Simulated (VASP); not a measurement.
# La8Sn4Hg4O in VASP: single point with LDA

Aim: the single point of La8Sn4Hg4O with LDA.

Program: VASP 6.6.1. These are calculated values, not measurements. Logs are shortened: lines on timing, memory, paths and dates and some standing lists are left out, and cuts for length are marked.

### 1 The cell of the first run

The cell holds a slab with vacuum, 17 atoms: a = 7.855 Å, b = 7.855 Å, c = 18.891 Å, α = 90.00°, β = 90.00°, γ = 90.00°.

### 2 Single point, LDA

Input file INCAR:

```
SYSTEM = La8Sn4Hg4O
  ALGO = Normal
  EDIFF = 1E-6
  ENCUT = 520
  GGA_COMPAT = .FALSE.
  ISIF = 2
  ISMEAR = -1
  LASPH = .TRUE.
  LCHARG = .FALSE.
  LMAXMIX = 6
  LREAL = .FALSE.
  LWAVE = .FALSE.
  NBANDS = 113
  NELM = 200
  NELMDL = -8
  PREC = Accurate
  SIGMA = 0.1
```

Input file KPOINTS:

```
k-points
0
G
  2 2 1
  0 0 0
```

Input file POSCAR:

```
La8Sn4Hg4O
1.0
    7.8548760000      0.0000000000      0.0000000000
    0.0000000000      7.8548760000      0.0000000000
    0.0000000000      0.0000000000     18.8911570000
La Sn Hg O
8 4 4 1
Direct
    0.7757983703      0.7503237479      0.1393191534
    0.2489154507      0.6892534013      0.1342585846
    0.2406403360      0.2111554657      0.1399437843
    0.7395024441      0.2650710209      0.1564647417
    0.7261476820      0.2658348776      0.3171695625
    0.2583490815      0.2284186281      0.3373112616
    0.2503285857      0.7751363612      0.3488775198
    0.7779753621      0.7615651730      0.3638157261
    0.0000000000      0.0000000000      0.0529348202
    0.4999951622      0.4999951622      0.0529348202
    0.0463024496      0.4892120512      0.2612492184
    0.4928149089     -0.0478683559      0.2301394245
    0.0260347840      0.0001273095      0.2333313942
    0.5040308720      0.4953738289      0.2607410441
    0.0000000000      0.4999951622      0.0529348202
    0.4999951622      0.0000000000      0.0529348202
    0.0143350449      0.8264293415      0.4120552277
```

Potentials or basis: VASP PAW LDA potentials, release 64 (La, Sn_d, Hg, O).

Run with:

```console
$ cat potpaw_LDA.64/La/POTCAR potpaw_LDA.64/Sn_d/POTCAR potpaw_LDA.64/Hg/POTCAR potpaw_LDA.64/O/POTCAR > POTCAR
$ mpirun -np 1 vasp_std > vasp.out
```

OUTCAR:

```text
SYSTEM = La8Sn4Hg4O
   EDIFF = 1E-6
   ENCUT = 520
   ISIF = 2
   ISMEAR = -1
   LASPH = .TRUE.
   LREAL = .FALSE.
   NELM = 200
   NELMDL = -8
   PREC = Accurate

 ion  position               nearest neighbor table
   1  0.776  0.750  0.139-   9 3.10  15 3.10  12 3.22  13 3.30  16 3.35  10 3.35  14 3.72
   2  0.249  0.689  0.134-  15 2.90  10 2.91  11 3.28  12 3.35  14 3.47   9 3.48  16 3.49  13 3.54

   3  0.241  0.211  0.140-  13 2.95   9 3.00  16 3.10  12 3.31  15 3.38  10 3.46  11 3.51
   4  0.740  0.265  0.156-   5 3.04  14 3.25  10 3.28  15 3.38  13 3.39  16 3.42  12 3.43   9 3.51
                            11 3.58
   5  0.726  0.266  0.317-  14 2.73   4 3.04  11 3.24  12 3.48  13 3.52
   6  0.258  0.228  0.337-  11 3.01  14 3.20  13 3.23  12 3.49   7 3.57
   7  0.250  0.775  0.349-  17 2.24  11 3.22  12 3.25  13 3.32  14 3.40   6 3.57
   8  0.778  0.762  0.364-  17 2.13  11 3.57  14 3.58  13 3.66  12 3.69
   9  0.000  0.000  0.053-   3 3.00   1 3.10  13 3.41   2 3.48   4 3.51
  10  0.500  0.500  0.053-   2 2.91   4 3.28   1 3.35   3 3.46
  11  0.046  0.489  0.261-   6 3.01   7 3.22   5 3.24   2 3.28   3 3.51   8 3.57   4 3.58  14 3.60

  12  0.493  0.952  0.230-   1 3.22   7 3.25   3 3.31   2 3.35  16 3.37   4 3.43   5 3.48   6 3.49
                            14 3.64  13 3.69   8 3.69
  13  0.026  0.000  0.233-   3 2.95   6 3.23   1 3.30   7 3.32   4 3.39   9 3.41   5 3.52   2 3.54
                             8 3.66  12 3.69
  14  0.504  0.495  0.261-   5 2.73   6 3.20   4 3.25   7 3.40   2 3.47   8 3.58  11 3.60  12 3.64
                             1 3.72
  15  0.000  0.500  0.053-   2 2.90   1 3.10   4 3.38   3 3.38
  16  0.500  0.000  0.053-   3 3.10   1 3.35  12 3.37   4 3.42   2 3.49
  17  0.014  0.826  0.412-   8 2.13   7 2.24

  LATTYP: Found a simple tetragonal cell.
 ALAT       =     7.8548760000
 C/A-ratio  =     2.4050229437

  Lattice vectors:

 A1 = (   7.8548760000,   0.0000000000,   0.0000000000)
 A2 = (   0.0000000000,   7.8548760000,   0.0000000000)
 A3 = (   0.0000000000,   0.0000000000,  18.8911570000)

Analysis of symmetry for initial positions (statically):
=====================================================================
 Subroutine PRICEL returns:
 Original cell was already a primitive cell.

 Routine SETGRP: Setting up the symmetry group for a
 simple tetragonal supercell.

 Subroutine GETGRP returns: Found  1 space group operations
 (whereof  1 operations were pure point group operations)
 out of a pool of 16 trial point group operations.

The static configuration has the point symmetry C_1 .

Analysis of symmetry for dynamics (positions and initial velocities):
=====================================================================
 Subroutine PRICEL returns:
 Original cell was already a primitive cell.

 Routine SETGRP: Setting up the symmetry group for a
 simple tetragonal supercell.

 Subroutine GETGRP returns: Found  1 space group operations
 (whereof  1 operations were pure point group operations)
 out of a pool of 16 trial point group operations.

The dynamic configuration has the point symmetry C_1 .

 Subroutine INISYM returns: Found  1 space group operations
 (whereof  1 operations are pure point group operations),
 and found     1 'primitive' translations

----------------------------------------------------------------------------------------

                                     Primitive cell

  volume of cell :    1165.5669

  direct lattice vectors                    reciprocal lattice vectors
     7.854876000  0.000000000  0.000000000     0.127309457  0.000000000  0.000000000
     0.000000000  7.854876000  0.000000000     0.000000000  0.127309457  0.000000000
     0.000000000  0.000000000 18.891157000     0.000000000  0.000000000  0.052934820

  length of vectors
     7.854876000  7.854876000 18.891157000     0.127309457  0.127309457  0.052934820

  position of ions in fractional coordinates (direct lattice)
     0.775798370  0.750323748  0.139319153
     0.248915451  0.689253401  0.134258585
     0.240640336  0.211155466  0.139943784
     0.739502444  0.265071021  0.156464742
     0.726147682  0.265834878  0.317169562
     0.258349082  0.228418628  0.337311262
[... 9 lines left out ...]
     0.499995162  0.000000000  0.052934820
     0.014335045  0.826429342  0.412055228

  ion indices of the primitive-cell ions
   primitive index   ion index
                 1           1
                 2           2
                 3           3
                 4           4
                 5           5
                 6           6
[... 9 lines left out ...]
                16          16
                17          17

----------------------------------------------------------------------------------------

 KPOINTS: k-points

Automatic generation of k-mesh.
 Grid dimensions read from file:
 generate k-points for:    2    2    1

 Generating k-lattice:

  Cartesian coordinates                     Fractional coordinates (reciprocal lattice)
     0.063654729  0.000000000  0.000000000     0.500000000  0.000000000  0.000000000
     0.000000000  0.063654729  0.000000000     0.000000000  0.500000000  0.000000000
     0.000000000  0.000000000  0.052934820     0.000000000  0.000000000  1.000000000

  Length of vectors
     0.063654729  0.063654729  0.052934820

  Shift w.r.t. Gamma in fractional coordinates (k-lattice)
     0.000000000  0.000000000  0.000000000

 Subroutine IBZKPT returns following result:
 ===========================================

 Found      4 irreducible k-points:

 Following reciprocal coordinates:
            Coordinates               Weight
  0.000000  0.000000  0.000000      1.000000
  0.500000  0.000000  0.000000      1.000000
  0.000000  0.500000  0.000000      1.000000
  0.500000  0.500000  0.000000      1.000000
   k-points           NKPTS =      4   k-points in BZ     NKDIM =      4   number of bands    NBANDS=    113
   number of dos      NEDOS =    301   number of ions     NIONS =     17
   total plane-waves  NPLWV = 518400
   dimension x,y,z NGX =    60 NGY =   60 NGZ =  144
   dimension x,y,z NGXF=   120 NGYF=  120 NGZF=  288
   ions per type =               8   4   4   1
   NGX,Y,Z   is equivalent  to a cutoff of  12.70, 12.70, 12.67 a.u.
   NGXF,Y,Z  is equivalent  to a cutoff of  25.40, 25.40, 25.34 a.u.
 SYSTEM =  La8Sn4Hg4O
   PREC   = accura    normal or accurate (medium, high low for compatibility)
   ISTART =      0    job   : 0-new  1-cont  2-samecut
   ICHARG =      2    charge: 1-file 2-atom 10-const
   ISPIN  =      1    spin polarized calculation?
   LNONCOLLINEAR =      F non collinear calculations
   LSORBIT =      F    spin-orbit coupling
   LASPH  =      T    aspherical Exc in radial PAW
   ENCUT  =  520.0 eV  38.22 Ry    6.18 a.u.  14.60 14.60 35.13*2*pi/ulx,y,z
   NELM   =    200;   NELMIN=  2; NELMDL= -8     # of ELM steps
   EDIFF  = 0.1E-05   stopping-criterion for ELM
   LREAL  =      F    real-space projection
   EDIFFG = 0.1E-04   stopping-criterion for IOM
   NSW    =      0    number of steps for IOM
   IBRION =     -1    ionic relax: 0-MD 1-quasi-New 2-CG
   NFREE  =      0    steps in history (QN), initial steepest desc. (CG)
   ISIF   =      2    stress and relaxation
   ISYM   =      2    0-nonsym 1-usesym 2-fastsym
   POTIM  = 0.5000    time-step for ionic-motion
   TEBEG  =    0.0;   TEEND  =   0.0 temperature during run
   PSTRESS=    0.0 pullay stress
   NELECT =     198.0000    total number of electrons
   NUPDOWN=      -1.0000    fix difference up-down
   EMIN   =  10.00;   EMAX   =-10.00  energy-range for DOS
   EFERMI =   0.00;   METHOD = LEGACY
   ISMEAR =    -1;   SIGMA  =   0.10  broadening in eV -4-tet -1-fermi 0-gaus
   EFERMI_NEDOS =   21; number of points for ismear=-14 and -15
   IALGO  =     38    algorithm
   IMIX   =      4    mixing-type and parameters
     AMIX     =   0.40;   BMIX     =  1.00
     AMIX_MAG =   1.60;   BMIX_MAG =  1.00
  volume/ion in A,a.u.               =      68.56       462.68
  Fermi-wavevector in a.u.,A,eV,Ry     =   0.906673  1.713364 11.184757  0.822056
  Thomas-Fermi vector in A             =   2.030389
   LORBIT       =      0    0 simple, 1 ext, 2 COOP (PROOUT), +10 PAW based schemes
   GGA     = CA    functional components
   LHFCALC =     F    Hartree Fock is set to
   AEXX    =    0.0000 exact exchange contribution
   IVDW    =     0    specifies the selected vdW correction
   LEPSILON=     F    determine dielectric tensor
   LRPA    =     F    only Hartree local field effects (RPA)
 non-spin polarized calculation
  energy-cutoff  :      520.00
  volume of cell :     1165.57
 maximum number of plane-waves:     31398
 NGX is ok and might be reduce to    60
   NGX = 29   NGY = 29   NGZ = 71

 number of electron     197.9999989 magnetization

 Free energy of the ion-electron system (eV)
  ---------------------------------------------------
  ext. energy  EPLUGINS =         0.00000000
  ---------------------------------------------------
  free energy    TOTEN  =       -77.81115981 eV

  energy without entropy =      -77.28853176  energy(sigma->0) =      -77.54984579

 E-fermi :   0.8097     XC(G=0):  -5.2571

 val. band max:        0.8011613799   @ k =   0.5000   0.0000   0.0000
 cond. band min:       0.8173279162   @ k =   0.5000   0.5000   0.0000
 fundamental gap:      0.0161665363
 Fermi energy:         0.8097486924

 k-point     1 :       0.0000    0.0000    0.0000
  band No.  band energies     occupation
      1     -32.5584      2.00000
      2     -32.4286      2.00000
      3     -32.3193      2.00000
      4     -32.1293      2.00000
      5     -32.0167      2.00000
      6     -31.8992      2.00000
[... 103 lines left out ...]
    110       1.7130      0.00024
    111       1.7379      0.00019

 k-point     2 :       0.5000    0.0000    0.0000
  band No.  band energies     occupation
      1     -32.5571      2.00000
      2     -32.4270      2.00000
      3     -32.3202      2.00000
      4     -32.1315      2.00000
      5     -32.0151      2.00000
      6     -31.8914      2.00000
[... 103 lines left out ...]
    110       1.6720      0.00036
    111       1.7714      0.00013

 k-point     3 :       0.0000    0.5000    0.0000
  band No.  band energies     occupation
      1     -32.5575      2.00000
      2     -32.4275      2.00000
      3     -32.3204      2.00000
      4     -32.1302      2.00000
      5     -32.0144      2.00000
      6     -31.9012      2.00000
[... 103 lines left out ...]
    110       1.7419      0.00018
    111       1.7978      0.00010

 k-point     4 :       0.5000    0.5000    0.0000
  band No.  band energies     occupation
      1     -32.5563      2.00000
      2     -32.4255      2.00000
      3     -32.3216      2.00000
      4     -32.1325      2.00000
      5     -32.0128      2.00000
      6     -31.8939      2.00000
[... 103 lines left out ...]
    110       1.5814      0.00089
    111       1.7012      0.00027
 [bands above 111 left out]

------------------------ aborting loop because EDIFF is reached ----------------------------------------

  FORCE on cell =-STRESS in cart. coord.  units (eV):
  Direction    XX          YY          ZZ          XY          YZ          ZX
  --------------------------------------------------------------------------------------
  -------------------------------------------------------------------------------------
  Total       -8.0695490     -5.6713190     -1.4353408     -1.5428502     -1.3922553      0.4831582
  in kB      -11.0923259     -7.7957416     -1.9730059     -2.1207873     -1.9137810      0.6641447
  external PRESSURE =      -6.9536912 kB  Pullay stress =       0.0000000 kB

 VOLUME and BASIS-vectors are now :
 -----------------------------------------------------------------------------
  energy-cutoff  :      520.00
  volume of cell :     1165.57
      direct lattice vectors                 reciprocal lattice vectors
     7.854876000  0.000000000  0.000000000     0.127309457  0.000000000  0.000000000
     0.000000000  7.854876000  0.000000000     0.000000000  0.127309457  0.000000000
     0.000000000  0.000000000 18.891157000     0.000000000  0.000000000  0.052934820

 POSITION                                       TOTAL-FORCE (eV/Angst)
 -----------------------------------------------------------------------------------
      6.09380      5.89370      2.63190        -0.514846     -0.479979      0.559346
      1.95520      5.41400      2.53630         0.096903      1.455757      0.793006
      1.89020      1.65860      2.64370         0.858586      1.205631     -0.041397
      5.80870      2.08210      2.95580         0.033189     -0.032553     -0.782178
      5.70380      2.08810      5.99170         1.252250     -1.992566      0.986139
      2.02930      1.79420      6.37220         0.455586     -0.304278      0.002372
[... 9 lines left out ...]
      3.92740      0.00000      1.00000         0.174216     -0.181626     -0.113823
      0.11260      6.49150      7.78420        -0.096846     -0.619005     -1.106114
 -----------------------------------------------------------------------------------
    total drift:                                0.000175      0.000396     -0.000140

  FREE ENERGIE OF THE ION-ELECTRON SYSTEM (eV)
  ---------------------------------------------------
  free  energy   TOTEN  =       -77.8111598136 eV

  energy  without entropy=      -77.2885317600  energy(sigma->0) =      -77.54984579
```

It took 79 min on 1 thread of Intel Xeon 8259CL, shared host; peak memory 0.98 GiB.

Results:

```yaml
Free_energy: -77.8112 eV
Largest_force: 2.552 eV/Å
Band_gap_on_the_k_mesh: zero (bands 99 and 100 overlap by 0.02 eV)
```

Forces in eV/Å, atoms in the order of the input:
```
La  -0.515 -0.480  0.559
La   0.097  1.456  0.793
La   0.859  1.206 -0.041
La   0.033 -0.033 -0.782
La   1.252 -1.993  0.986
La   0.456 -0.304  0.002
La  -0.855  0.009  0.500
La   0.991  0.498 -0.269
Sn  -0.278 -0.150  0.044
Sn   0.857 -0.699 -0.063
Sn  -0.958  0.622 -0.548
Sn   0.231  0.510  0.865
Hg  -0.629 -0.518  0.427
Hg  -1.080  1.440 -0.658
Hg  -0.538 -0.763 -0.596
Hg   0.174 -0.182 -0.114
O   -0.097 -0.619 -1.106
```

Caveat: the k points lie up to 0.40 Å⁻¹ apart; the atoms stand as in a frame of molecular dynamics; there is no dipole correction, which matters where the two faces differ; spin-orbit coupling is left out, which moves the levels of the heavy elements.
